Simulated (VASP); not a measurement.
Here is a VASP 6.6.1 calculation.

The input INCAR:

```
PREC = Accurate ; ENCUT = 500
EDIFF = 1E-7 ; ISMEAR = -1
SIGMA = 0.1 ; LREAL = False
LASPH = True ; NELM = 200
ALGO = Normal ; ISIF = 3
LWAVE = False ; LCHARG = False
GGA = PS ; IBRION = 2
NSW = 80 ; EDIFFG = -0.01
GGA_COMPAT = False ; NELMIN = 4
LMAXMIX = 6
```

The input KPOINTS:

```
regular mesh
0
Gamma
  9 9 9
```

POSCAR

```
ThSb
1.0
    0.0000000000      3.1623240000      3.1623240000
    3.1623240000      0.0000000000      3.1623240000
    3.1623240000      3.1623240000      0.0000000000
Th Sb
1 1
Direct
    0.0000000000      0.0000000000      0.0000000000
    0.5000000000      0.5000000000      0.5000000000
```

Potentials or basis: VASP PAW PBE potentials, release 64 (Th, Sb).

The run is started by

```sh
$ cat potpaw_PBE.64/Th/POTCAR potpaw_PBE.64/Sb/POTCAR > POTCAR
$ mpirun -np 1 vasp_std > vasp.out
```

**Question.** What does it give for the band gap on the k mesh?

**Answer.** Zero (an odd number of electrons rules out a gap without spin polarisation).

**Question.** Estimate the relaxed cell.

**Answer.** a = 4.454 Å, b = 4.454 Å, c = 4.454 Å, α = 60.00°, β = 60.00°, γ = 60.00°.

Final structure:
```
CELL_PARAMETERS angstrom
0.00000 3.14953 3.14953
3.14953 0.00000 3.14953
3.14953 3.14953 0.00000
ATOMIC_POSITIONS crystal
Th 0.00000 0.00000 0.00000
Sb 0.50000 0.50000 0.50000
```

Caveat: spin-orbit coupling is left out, which moves the levels of the heavy elements; an odd number of electrons without spin polarisation forces a metal; a magnetic or distorted state may lie lower.

The PBEsol cell relaxation behind this (2 atoms in its input) took 2 min of wall time on one MPI rank of AMD EPYC 7R43 (Zen 3). The host was shared, so the time is rough.
